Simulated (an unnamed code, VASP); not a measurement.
EuMg2Fe: VASP beside the unnamed code

File INCAR:

```
SYSTEM = EuMg2Fe
PREC = Accurate
ENCUT = 520
EDIFF = 1E-7
ISMEAR = -1
SIGMA = 0.05
LREAL = .False.
LASPH = .True.
NELM = 100
ALGO = Normal
ISIF = 2
LWAVE = .False.
LCHARG = .False.
ISPIN = 2
MAGMOM = 7 3 0 0
LORBIT = 11
LMAXMIX = 6
GGA = PE
NBANDS = 26
```

Contents of KPOINTS:

```
Automatic mesh
0
Gamma
  6 6 5
  0 0 0
```

File POSCAR:

```
EuMg2Fe
1.0
    4.9367263831      0.0000000000      0.0000000000
   -2.4683631916      4.2753304593      0.0000000000
    0.0000000000      0.0000000000      5.2386085632
Eu Fe Mg
1 1 2
Direct
    0.0000000000      0.0000000000      0.5000000000
    0.0000000000      0.0000000000      0.0000000000
    0.3333333333      0.6666666667      0.0215600000
    0.6666666667      0.3333333333      0.9784400000
```

Contents of input.yaml:

```yaml
crystal:
  lattice:
    - [4.9367263831, 0.0, 0.0]
    - [-2.4683631916, 4.2753304593, 0.0]
    - [0.0, 0.0, 5.2386085632]
  atoms:
    - { symbol: Eu, position: [0.0, 0.0, 0.5], spin: 7.0 }
    - { symbol: Fe, position: [0.0, 0.0, 0.0], spin: 3.0 }
    - { symbol: Mg, position: [0.3333333333, 0.6666666667, 0.02156] }
    - { symbol: Mg, position: [0.6666666667, 0.3333333333, 0.97844] }
hamiltonian:
  xc: pbe
  pseudopotentials: { kind: paw }
magnetization:
  spin_polarized: true
kpoints:
  mp_grid: { grid: [6, 6, 5] }
scf:
  occupations: { method: fermi_dirac, width: 0.05 }
output:
  forces: true
  stress: true
  eigenvalues: true
```

Change from the starting cell: volume scaled by 1.06.

Alike in both runs: task single point; functional PBE; k mesh 6 × 6 × 5; occupations fermi-dirac, width 0.05 eV; collinear spin, ferromagnetic start.

|  | VASP | unnamed code |
| --- | --- | --- |
| version | VASP 6.6.1 | unnamed code |
| potentials or method | VASP PAW PBE potentials, release 64 (Eu, Fe, Mg) | unnamed-code PAW |
| plane-wave cutoff (eV) | 520 | 420 |
| valence electrons in the cell | 29 | 53 |

|  | VASP | unnamed code | unnamed code less VASP |
| --- | --- | --- | --- |
| gap on the k mesh at the Fermi level (eV) | none | none | - |
| pressure (GPa) | -1.9 | -1.9 | -0.02 |
| largest component of the traceless stress (GPa) | 0.63 | 0.68 | +0.053 |
| rms of the force components (eV/Å) | 0.022 | 0.023 | +0.0005 |
| net moment per atom (μB) | 2.14 | 1.28 | -0.863 |
| size of the moment on the site where the two differ most (μB) | 1.75 | 2.17 | +0.428 |

The net moments differ so much that the two runs ended in different magnetic states, which moves the other rows too. Site moments also hang on the region over which each program counts them. Atom by atom the forces differ by 0.001 eV/Å (rms over components). A gap of «none» marks a metal or a gap that the smearing closes. The two sets of potentials don't hold the same shells in valence.

Caveats: spin-orbit coupling is left out, which moves the levels of the heavy elements; without U or exact exchange the f levels are misplaced, which can close gaps and shift moments and volumes; the starting moments weren't kept (unnamed code). The state reached can hang on the start; a lower one may exist.

Time and hardware:

|  | VASP | unnamed code |
| --- | --- | --- |
| wall time | not given | 7.9 s |
| run on | 1 core | 2 threads |
| processor | AMD EPYC 9R14 (Zen 4) | AMD EPYC 9R45 (Zen 5) |
| launch command | `mpirun -np 1 vasp_std > vasp.out` | `dft run input.yaml --threads 2 --pin off --max-ram 5120MiB --backend cpu --events-out ev --progress --plain --runs-dir out` |

Each time is that of a single run on a shared host, so it is rough. A run may also have computed things that aren't shown. The unnamed code was a development build. These times show the scale of the cost.
